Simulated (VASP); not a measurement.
# Be5Au (F-43m) in VASP: relaxation of the atoms with r2SCAN

Aim: the relaxation of the atoms of Be5Au with r2SCAN.

All numbers are computed with VASP 6.6.1; they aren't measurements. Logs are shortened: lines on timing, memory, paths and dates and some standing lists are left out, and cuts for length are marked.

## 1. The cell of the first run

Symmetry: F-43m, No. 216, cubic system. The conventional cell has a = 6.015 Å, b = 6.015 Å, c = 6.015 Å, α = 90.00°, β = 90.00°, γ = 90.00°. Within 2.8 Å of Be (site symmetry 3m) lie 9 Be at 2.12 to 2.49 Å and 3 Au at 2.49 Å. Within 3.3 Å of Be (site symmetry -43m) lie 12 Be at 2.49 Å and 4 Au at 2.60 Å. Within 3.3 Å of Au (site symmetry -43m) lie 16 Be at 2.49 to 2.60 Å.

## 2. Relaxation of the atoms, r2SCAN

POSCAR

```
Be5Au
1.0
    0.0000000000      3.0076243000      3.0076243000
    3.0076243000      0.0000000000      3.0076243000
    3.0076243000      3.0076243000      0.0000000000
Be Au
5 1
Direct
    0.6247151100      0.6247151100      0.6247151100
    0.1258546800      0.6247151100      0.6247151100
    0.6247151100      0.6247151100      0.1258546800
    0.6247151100      0.1258546800      0.6247151100
    0.2500000000      0.2500000000      0.2500000000
    0.0000000000      0.0000000000      0.0000000000
```

INCAR.step1

```
PREC     = Accurate       # precision mode
ENCUT    = 520            # plane-wave cutoff, eV
ISMEAR   = -1             # smearing method
SIGMA    = 0.1            # smearing width, eV
LREAL    = F              # projectors in reciprocal space
LASPH    = T              # aspherical terms in the spheres
NELM     = 100            # most SCF steps
GGA      = PE             # functional
ALGO     = Normal         # electronic algorithm
EDIFF    = 1E-4           # SCF threshold, eV
LWAVE    = T              # write WAVECAR
LCHARG   = F              # write CHGCAR
```

INCAR.step2

```
PREC     = Accurate       # precision mode
ENCUT    = 520            # plane-wave cutoff, eV
EDIFF    = 1E-7           # SCF threshold, eV
ISMEAR   = -1             # smearing method
SIGMA    = 0.1            # smearing width, eV
LREAL    = F              # projectors in reciprocal space
LASPH    = T              # aspherical terms in the spheres
NELM     = 100            # most SCF steps
ALGO     = Normal         # electronic algorithm
ISIF     = 2              # what is computed and relaxed
LWAVE    = F              # write WAVECAR
LCHARG   = F              # write CHGCAR
METAGGA  = R2SCAN         # meta-GGA
LMIXTAU  = T            
IBRION   = 2              # ionic algorithm
NSW      = 50             # ionic steps
EDIFFG   = -0.01          # ionic threshold
ISTART   = 1
```

KPOINTS

```
Automatic mesh
0
Gamma
  10 10 10
```

Potentials or basis: VASP PAW PBE potentials, release 64 (Be, Au).

Launch:

```
> cat potpaw_PBE.64/Be/POTCAR potpaw_PBE.64/Au/POTCAR > POTCAR
> cp INCAR.step1 INCAR
> mpirun -np 1 vasp_std > vasp.out
> cp INCAR.step2 INCAR
> mpirun -np 1 vasp_std > vasp.out
```

OUTCAR:

```text
PREC = Accurate
   ENCUT = 520
   EDIFF = 1E-7
   ISMEAR = -1
   LREAL = F
   LASPH = T
   NELM = 100
   ISIF = 2
   METAGGA = R2SCAN
   IBRION = 2
   NSW = 50
   EDIFFG = -0.01
   ISTART = 1

 ion  position               nearest neighbor table
   1  0.625  0.625  0.625-   2 2.12   3 2.12   4 2.12   2 2.13   4 2.13   3 2.13   6 2.49   6 2.49
                             6 2.49
   2  0.126  0.625  0.625-   1 2.12   3 2.12   4 2.12   4 2.13   3 2.13   1 2.13   6 2.49   6 2.49
                             6 2.49
   3  0.625  0.625  0.126-   1 2.12   2 2.12   4 2.12   4 2.13   2 2.13   1 2.13   6 2.49   6 2.49
                             6 2.49
   4  0.625  0.126  0.625-   1 2.12   2 2.12   3 2.12   2 2.13   3 2.13   1 2.13   6 2.49   6 2.49
                             6 2.49
   5  0.250  0.250  0.250-   6 2.60   6 2.60   6 2.60   6 2.60
   6  0.000  0.000  0.000-   2 2.49   3 2.49   4 2.49   1 2.49   1 2.49   1 2.49   4 2.49   2 2.49
                             4 2.49   3 2.49   2 2.49   3 2.49   5 2.60   5 2.60   5 2.60   5 2.60

  LATTYP: Found a face centered cubic cell.
 ALAT       =     6.0152486000

  Lattice vectors:

 A1 = (   0.0000000000,   3.0076243000,   3.0076243000)
 A2 = (   3.0076243000,   0.0000000000,   3.0076243000)
 A3 = (   3.0076243000,   3.0076243000,   0.0000000000)

Analysis of symmetry for initial positions (statically):
=====================================================================
 Subroutine PRICEL returns:
 Original cell was already a primitive cell.

 Routine SETGRP: Setting up the symmetry group for a
 face centered cubic supercell.

 Subroutine GETGRP returns: Found 24 space group operations
 (whereof 24 operations were pure point group operations)
 out of a pool of 48 trial point group operations.

The static configuration has the point symmetry T_d .

Analysis of symmetry for dynamics (positions and initial velocities):
=====================================================================
 Subroutine PRICEL returns:
 Original cell was already a primitive cell.

 Routine SETGRP: Setting up the symmetry group for a
 face centered cubic supercell.

 Subroutine GETGRP returns: Found 24 space group operations
 (whereof 24 operations were pure point group operations)
 out of a pool of 48 trial point group operations.

The dynamic configuration has the point symmetry T_d .

 Subroutine INISYM returns: Found 24 space group operations
 (whereof 24 operations are pure point group operations),
 and found     1 'primitive' translations

[... 174 lines left out ...]
      3.75782      2.25743      2.25743        -0.012157      0.012157      0.012157
      2.25743      2.25743      3.75782         0.012157      0.012157     -0.012157
      2.25743      3.75782      2.25743         0.012157     -0.012157      0.012157
      1.50381      1.50381      1.50381         0.000000      0.000000      0.000000
      0.00000      0.00000      0.00000         0.000000      0.000000      0.000000
 -----------------------------------------------------------------------------------
    total drift:                                0.000001      0.000001      0.000001

  FREE ENERGIE OF THE ION-ELECTRON SYSTEM (eV)
  ---------------------------------------------------
  free  energy   TOTEN  =       -72.8194940894 eV

  energy  without entropy=      -72.7888782747  energy(sigma->0) =      -72.80418618

--------------------------------------- Ionic step        2  -------------------------------------------

 number of electron      21.0000001 magnetization

 Free energy of the ion-electron system (eV)
  ---------------------------------------------------
  ext. energy  EPLUGINS =         0.00000000
  ---------------------------------------------------
  free energy    TOTEN  =       -72.81952697 eV

  energy without entropy =      -72.78890051  energy(sigma->0) =      -72.80421374

 E-fermi :   9.1402     XC(G=0): -12.2945

 val. band max:        9.0354677173   @ k =  -0.3000   0.4000   0.1000
 cond. band min:       9.1725244939   @ k =   0.3000   0.1000   0.0000
 fundamental gap:      0.1370567766
 Fermi energy:         9.1401749564

 k-point     1 :       0.0000    0.0000    0.0000
  band No.  band energies     occupation
      1      -3.8063      2.00000
      2       1.0115      2.00000
      3       1.0115      2.00000
      4       1.0115      2.00000
      5       1.5515      2.00000
      6       1.5515      2.00000
      7       4.3942      2.00000
      8       7.5665      2.00000
      9       7.5665      2.00000
     10       7.5665      2.00000
     11      10.8539      0.00000
     12      11.0549      0.00000
     13      11.0549      0.00000
     14      11.0549      0.00000
[... 377 lines left out ...]
      1      -1.9312      2.00000
      2       0.3607      2.00000
      3       0.6658      2.00000
      4       1.6681      2.00000
      5       1.8646      2.00000
      6       2.0198      2.00000
      7       3.1601      2.00000
      8       4.4747      2.00000
      9       4.6161      2.00000
     10       5.4190      2.00000
     11       7.8546      1.99999
     12      12.9504      0.00000
     13      13.5664      0.00000
     14      14.6614      0.00000

 [... further k-points ...]
[... 5 lines left out ...]
  --------------------------------------------------------------------------------------
  -------------------------------------------------------------------------------------
  Total        2.2185893      2.2185893      2.2185893      0.0000000      0.0000000      0.0000000
  in kB       65.3261029     65.3261029     65.3261029      0.0000000      0.0000000      0.0000000
  external PRESSURE =      65.3261029 kB  Pullay stress =       0.0000000 kB

 VOLUME and BASIS-vectors are now :
 -----------------------------------------------------------------------------
  energy-cutoff  :      520.00
  volume of cell :       54.41
      direct lattice vectors                 reciprocal lattice vectors
     0.000000000  3.007624300  3.007624300    -0.166244168  0.166244168  0.166244168
     3.007624300  0.000000000  3.007624300     0.166244168 -0.166244168  0.166244168
     3.007624300  3.007624300  0.000000000     0.166244168  0.166244168 -0.166244168

 POSITION                                       TOTAL-FORCE (eV/Angst)
 -----------------------------------------------------------------------------------
      3.75723      3.75723      3.75723         0.002692      0.002692      0.002692
      3.75723      2.25802      2.25802         0.002692     -0.002692     -0.002692
      2.25802      2.25802      3.75723        -0.002692     -0.002692      0.002692
      2.25802      3.75723      2.25802        -0.002692      0.002692     -0.002692
      1.50381      1.50381      1.50381        -0.000000      0.000000     -0.000000
      0.00000      0.00000      0.00000        -0.000000      0.000000     -0.000000
 -----------------------------------------------------------------------------------
    total drift:                                0.000001      0.000001      0.000001

  FREE ENERGIE OF THE ION-ELECTRON SYSTEM (eV)
  ---------------------------------------------------
  free  energy   TOTEN  =       -72.8195269679 eV

  energy  without entropy=      -72.7889005079  energy(sigma->0) =      -72.80421374

 reached required accuracy - stopping structural energy minimisation
```

Wall time 4.9 min (1 thread of Intel Xeon 8259CL, shared host); peak memory 0.21 GiB.

What came out:

| Item | Value |
| --- | --- |
| Free energy | -72.8195 eV |
| Energy gained by relaxing | 0.0 meV/atom |
| Ionic steps | 2 |
| Pressure after relaxing | 6.5 GPa |
| Largest force after relaxing | 0.005 eV/Å |
| Band gap on the k mesh | zero (an odd number of electrons rules out a gap without spin polarisation) |

Forces in eV/Å, atoms in the order of the input:
```
Be   0.003  0.003  0.003
Be   0.003 -0.003 -0.003
Be  -0.003 -0.003  0.003
Be  -0.003  0.003 -0.003
Be   0.000  0.000  0.000
Au   0.000  0.000  0.000
```

Final structure:
```
CELL_PARAMETERS angstrom
0.00000 3.00762 3.00762
3.00762 0.00000 3.00762
3.00762 3.00762 0.00000
ATOMIC_POSITIONS crystal
Be 0.62462 0.62462 0.62462
Be 0.12615 0.62462 0.62462
Be 0.62462 0.62462 0.12615
Be 0.62462 0.12615 0.62462
Be 0.25000 0.25000 0.25000
Au 0.00000 0.00000 0.00000
```

Caveat: the PAW data sets were made with another functional, which shifts forces and pressure a little; spin-orbit coupling is left out, which moves the levels of the heavy elements.

The gap in the log of VASP goes by the Fermi energy; the results here count the filled bands.